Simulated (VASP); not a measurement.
# YSb (Fm-3m) in VASP: a series of runs

YSb is run at these levels: PBEsol; tasks: single point.

Program: VASP 6.6.1. These are calculated values, not measurements. Logs are shortened: lines on timing, memory, paths and dates and some standing lists are left out, and cuts for length are marked.

## Step 1: The cell of the first run

The structure is cubic, space group Fm-3m (No. 225). Conventional cell: a = 6.190 Å, b = 6.190 Å, c = 6.190 Å, α = 90.00°, β = 90.00°, γ = 90.00°. Y (site symmetry m-3m) has 6 Sb at 3.10 Å within 4.1 Å. Within 4.1 Å of Sb (site symmetry m-3m) lie 6 Y at 3.10 Å.

## Step 2: Single point, PBEsol

File INCAR:

```
PREC = Accurate
ENCUT = 520
EDIFF = 1E-6
ISMEAR = -1
SIGMA = 0.1
LREAL = F
LASPH = T
NELM = 60
ALGO = Normal
ISIF = 2
LWAVE = F
LCHARG = T
GGA = PS
LELF = T
LVHAR = T
NBANDS = 15
```

File KPOINTS:

```
Automatic mesh
0
Gamma
  9 9 9
```

File POSCAR:

```
YSb
1.0
    0.0000000000      3.0950000000      3.0950000000
    3.0950000000      0.0000000000      3.0950000000
    3.0950000000      3.0950000000      0.0000000000
Y Sb
1 1
Direct
    0.5000000000      0.5000000000      0.5000000000
    0.0000000000      0.0000000000      0.0000000000
```

Potentials or basis: VASP PAW PBE potentials, release 64 (Y_sv, Sb).

Started as:

```bash
> cat potpaw_PBE.64/Y_sv/POTCAR potpaw_PBE.64/Sb/POTCAR > POTCAR
> mpirun -np 1 vasp_std > vasp.out
```

OUTCAR:

```text
PREC = Accurate
   ENCUT = 520
   EDIFF = 1E-6
   ISMEAR = -1
   LREAL = F
   LASPH = T
   NELM = 60
   ISIF = 2
   GGA = PS

 ion  position               nearest neighbor table
   1  0.500  0.500  0.500-   2 3.10   2 3.10   2 3.10   2 3.10   2 3.10   2 3.10
   2  0.000  0.000  0.000-   1 3.10   1 3.10   1 3.10   1 3.10   1 3.10   1 3.10

  LATTYP: Found a face centered cubic cell.
 ALAT       =     6.1900000000

  Lattice vectors:

 A1 = (   0.0000000000,   3.0950000000,   3.0950000000)
 A2 = (   3.0950000000,   0.0000000000,   3.0950000000)
 A3 = (   3.0950000000,   3.0950000000,   0.0000000000)

Analysis of symmetry for initial positions (statically):
=====================================================================
 Subroutine PRICEL returns:
 Original cell was already a primitive cell.

 Routine SETGRP: Setting up the symmetry group for a
 face centered cubic supercell.

 Subroutine GETGRP returns: Found 48 space group operations
 (whereof 48 operations were pure point group operations)
 out of a pool of 48 trial point group operations.

The static configuration has the point symmetry O_h .

Analysis of symmetry for dynamics (positions and initial velocities):
=====================================================================
 Subroutine PRICEL returns:
 Original cell was already a primitive cell.

 Routine SETGRP: Setting up the symmetry group for a
 face centered cubic supercell.

 Subroutine GETGRP returns: Found 48 space group operations
 (whereof 48 operations were pure point group operations)
 out of a pool of 48 trial point group operations.

The dynamic configuration has the point symmetry O_h .

 Subroutine INISYM returns: Found 48 space group operations
 (whereof 48 operations are pure point group operations),
 and found     1 'primitive' translations

----------------------------------------------------------------------------------------

                                     Primitive cell

  volume of cell :      59.2942

  direct lattice vectors                    reciprocal lattice vectors
     0.000000000  3.095000000  3.095000000    -0.161550889  0.161550889  0.161550889
     3.095000000  0.000000000  3.095000000     0.161550889 -0.161550889  0.161550889
     3.095000000  3.095000000  0.000000000     0.161550889  0.161550889 -0.161550889

  length of vectors
     4.376990976  4.376990976  4.376990976     0.279814347  0.279814347  0.279814347

  position of ions in fractional coordinates (direct lattice)
     0.500000000  0.500000000  0.500000000
     0.000000000  0.000000000  0.000000000

  ion indices of the primitive-cell ions
   primitive index   ion index
                 1           1
                 2           2

----------------------------------------------------------------------------------------

 KPOINTS: Automatic mesh

Automatic generation of k-mesh.
 Grid dimensions read from file:
 generate k-points for:    9    9    9

 Generating k-lattice:

  Cartesian coordinates                     Fractional coordinates (reciprocal lattice)
    -0.017950099  0.017950099  0.017950099     0.111111111  0.000000000  0.000000000
     0.017950099 -0.017950099  0.017950099     0.000000000  0.111111111  0.000000000
     0.017950099  0.017950099 -0.017950099     0.000000000  0.000000000  0.111111111

  Length of vectors
     0.031090483  0.031090483  0.031090483

  Shift w.r.t. Gamma in fractional coordinates (k-lattice)
     0.000000000  0.000000000  0.000000000

 Subroutine IBZKPT returns following result:
 ===========================================

 Found     35 irreducible k-points:

 Following reciprocal coordinates:
            Coordinates               Weight
  0.000000  0.000000  0.000000      1.000000
  0.111111  0.000000  0.000000      8.000000
  0.222222  0.000000  0.000000      8.000000
  0.333333  0.000000  0.000000      8.000000
  0.444444  0.000000  0.000000      8.000000
  0.111111  0.111111  0.000000      6.000000
[... 16 lines left out ...]
 -0.333333  0.333333  0.000000     12.000000
  0.444444  0.444444  0.000000      6.000000
 [... further k-points ...]
   k-points           NKPTS =     35   k-points in BZ     NKDIM =     35   number of bands    NBANDS=     15
   number of dos      NEDOS =    301   number of ions     NIONS =      2
   total plane-waves  NPLWV =  46656
   dimension x,y,z NGX =    36 NGY =   36 NGZ =   36
   dimension x,y,z NGXF=    72 NGYF=   72 NGZF=   72
   ions per type =               1   1
   NGX,Y,Z   is equivalent  to a cutoff of  13.67, 13.67, 13.67 a.u.
   NGXF,Y,Z  is equivalent  to a cutoff of  27.35, 27.35, 27.35 a.u.
 SYSTEM =  unknown system
   PREC   = accura    normal or accurate (medium, high low for compatibility)
   ISTART =      0    job   : 0-new  1-cont  2-samecut
   ICHARG =      2    charge: 1-file 2-atom 10-const
   ISPIN  =      1    spin polarized calculation?
   LNONCOLLINEAR =      F non collinear calculations
   LSORBIT =      F    spin-orbit coupling
   LASPH  =      T    aspherical Exc in radial PAW
   ENCUT  =  520.0 eV  38.22 Ry    6.18 a.u.   8.14  8.14  8.14*2*pi/ulx,y,z
   NELM   =     60;   NELMIN=  2; NELMDL= -5     # of ELM steps
   EDIFF  = 0.1E-05   stopping-criterion for ELM
   LREAL  =      F    real-space projection
   EDIFFG = 0.1E-04   stopping-criterion for IOM
   NSW    =      0    number of steps for IOM
   IBRION =     -1    ionic relax: 0-MD 1-quasi-New 2-CG
   NFREE  =      0    steps in history (QN), initial steepest desc. (CG)
   ISIF   =      2    stress and relaxation
   ISYM   =      2    0-nonsym 1-usesym 2-fastsym
   POTIM  = 0.5000    time-step for ionic-motion
   TEBEG  =    0.0;   TEEND  =   0.0 temperature during run
   PSTRESS=    0.0 pullay stress
   NELECT =      16.0000    total number of electrons
   NUPDOWN=      -1.0000    fix difference up-down
   EMIN   =  10.00;   EMAX   =-10.00  energy-range for DOS
   EFERMI =   0.00;   METHOD = LEGACY
   ISMEAR =    -1;   SIGMA  =   0.10  broadening in eV -4-tet -1-fermi 0-gaus
   EFERMI_NEDOS =   21; number of points for ismear=-14 and -15
   IALGO  =     38    algorithm
   IMIX   =      4    mixing-type and parameters
     AMIX     =   0.40;   BMIX     =  1.00
     AMIX_MAG =   1.60;   BMIX_MAG =  1.00
  volume/ion in A,a.u.               =      29.65       200.07
  Fermi-wavevector in a.u.,A,eV,Ry     =   1.057899  1.999139 15.226962  1.119150
  Thomas-Fermi vector in A             =   2.193189
   LORBIT       =      0    0 simple, 1 ext, 2 COOP (PROOUT), +10 PAW based schemes
   GGA     = PS    functional components
   LHFCALC =     F    Hartree Fock is set to
   AEXX    =    0.0000 exact exchange contribution
   IVDW    =     0    specifies the selected vdW correction
   LEPSILON=     F    determine dielectric tensor
   LRPA    =     F    only Hartree local field effects (RPA)
 non-spin polarized calculation
  energy-cutoff  :      520.00
  volume of cell :       59.29
 maximum number of plane-waves:      1639
 NGX is ok and might be reduce to    36
   NGX = 17   NGY = 17   NGZ = 17

 number of electron      15.9999999 magnetization

 Free energy of the ion-electron system (eV)
  ---------------------------------------------------
  ext. energy  EPLUGINS =         0.00000000
  ---------------------------------------------------
  free energy    TOTEN  =       -13.77024310 eV

  energy without entropy =      -13.75927605  energy(sigma->0) =      -13.76475957

 E-fermi :   5.0114     XC(G=0):  -9.7917

 val. band max:        4.9624293553   @ k =   0.1111   0.0000   0.0000
 cond. band min:       5.0467284463   @ k =   0.1111   0.1111   0.0000
 fundamental gap:      0.0842990910
 Fermi energy:         5.0114098061

 k-point     1 :       0.0000    0.0000    0.0000
  band No.  band energies     occupation
      1     -37.8010      2.00000
      2     -17.7822      2.00000
      3     -17.7822      2.00000
      4     -17.7822      2.00000
      5      -4.8644      2.00000
      6       5.7395      0.00138
      7       5.7395      0.00138
      8       5.7395      0.00138
      9       6.0638      0.00005
     10       6.0638      0.00005
     11       6.0638      0.00005
     12       6.6843      0.00000
     13       6.6843      0.00000
     14       8.8468      0.00000
     15      11.4788      0.00000

 k-point     2 :       0.1111    0.0000    0.0000
  band No.  band energies     occupation
      1     -37.8004      2.00000
      2     -17.7944      2.00000
      3     -17.7828      2.00000
      4     -17.7828      2.00000
      5      -4.7351      2.00000
      6       4.5328      1.98345
      7       4.9624      1.24012
      8       4.9624      1.24012
      9       6.2821      0.00001
     10       6.2821      0.00001
     11       6.5095      0.00000
     12       7.5805      0.00000
     13       7.5805      0.00000
     14       9.6633      0.00000
     15      11.8507      0.00000

 k-point     3 :       0.2222    0.0000    0.0000
  band No.  band energies     occupation
      1     -37.7990      2.00000
      2     -17.8250      2.00000
      3     -17.7841      2.00000
      4     -17.7841      2.00000
      5      -4.3741      2.00000
      6       3.0166      2.00000
      7       4.1312      1.99970
      8       4.1312      1.99970
      9       6.6808      0.00000
     10       6.6808      0.00000
     11       6.7221      0.00000
     12       8.9724      0.00000
     13       8.9724      0.00000
     14      10.7970      0.00000
     15      12.4364      0.00000
[... 343 lines left out ...]
 k-point    23 :      -0.3333    0.3333    0.0000
  band No.  band energies     occupation
      1     -37.7946      2.00000
      2     -17.8474      2.00000
      3     -17.8409      2.00000
      4     -17.7984      2.00000
      5      -3.4616      2.00000
      6       1.8263      2.00000
      7       2.4930      2.00000
      8       3.4637      2.00000
      9       6.6348      0.00000
     10       7.8140      0.00000
     11       8.3908      0.00000
     12       8.5019      0.00000
     13       9.7548      0.00000
     14      10.7423      0.00000
     15      12.9364      0.00000

 k-point    24 :       0.4444    0.4444    0.0000
  band No.  band energies     occupation
      1     -37.7943      2.00000
      2     -17.8622      2.00000
      3     -17.8147      2.00000
      4     -17.8147      2.00000
      5      -3.7153      2.00000
      6       2.0555      2.00000
      7       4.2612      1.99890
      8       4.2612      1.99890
      9       4.5529      1.97980
     10       7.4822      0.00000
     11       8.0189      0.00000
     12       8.5510      0.00000
     13       8.5510      0.00000
     14       9.7236      0.00000
     15      14.7674      0.00000

 [... further k-points ...]

------------------------ aborting loop because EDIFF is reached ----------------------------------------

  FORCE on cell =-STRESS in cart. coord.  units (eV):
  Direction    XX          YY          ZZ          XY          YZ          ZX
  --------------------------------------------------------------------------------------
  -------------------------------------------------------------------------------------
  Total       -0.7786351     -0.7786351     -0.7786351      0.0000000      0.0000000     -0.0000000
  in kB      -21.0393626    -21.0393626    -21.0393626      0.0000000      0.0000000     -0.0000000
  external PRESSURE =     -21.0393626 kB  Pullay stress =       0.0000000 kB

 VOLUME and BASIS-vectors are now :
 -----------------------------------------------------------------------------
  energy-cutoff  :      520.00
  volume of cell :       59.29
      direct lattice vectors                 reciprocal lattice vectors
     0.000000000  3.095000000  3.095000000    -0.161550889  0.161550889  0.161550889
     3.095000000  0.000000000  3.095000000     0.161550889 -0.161550889  0.161550889
     3.095000000  3.095000000  0.000000000     0.161550889  0.161550889 -0.161550889

 POSITION                                       TOTAL-FORCE (eV/Angst)
 -----------------------------------------------------------------------------------
      3.09500      3.09500      3.09500        -0.000000     -0.000000     -0.000000
      0.00000      0.00000      0.00000         0.000000      0.000000      0.000000
 -----------------------------------------------------------------------------------
    total drift:                                0.000000      0.000000      0.000000

  FREE ENERGIE OF THE ION-ELECTRON SYSTEM (eV)
  ---------------------------------------------------
  free  energy   TOTEN  =       -13.7702430952 eV

  energy  without entropy=      -13.7592760493  energy(sigma->0) =      -13.76475957
```

Run time: 47 s. Hardware: 1 thread of AMD EPYC 7R13 (Zen 3), shared host; peak memory 0.2 GiB.

What came out:

```
Free energy            : -13.7702 eV
Pressure               : -2.1 GPa
Band gap on the k mesh : zero (bands 8 and 9 overlap by 1.19 eV)
```

Caveat: the PAW data sets were made with another functional, which shifts forces and pressure a little; spin-orbit coupling is left out, which moves the levels of the heavy elements.

(Continued in part 2 of 2.)
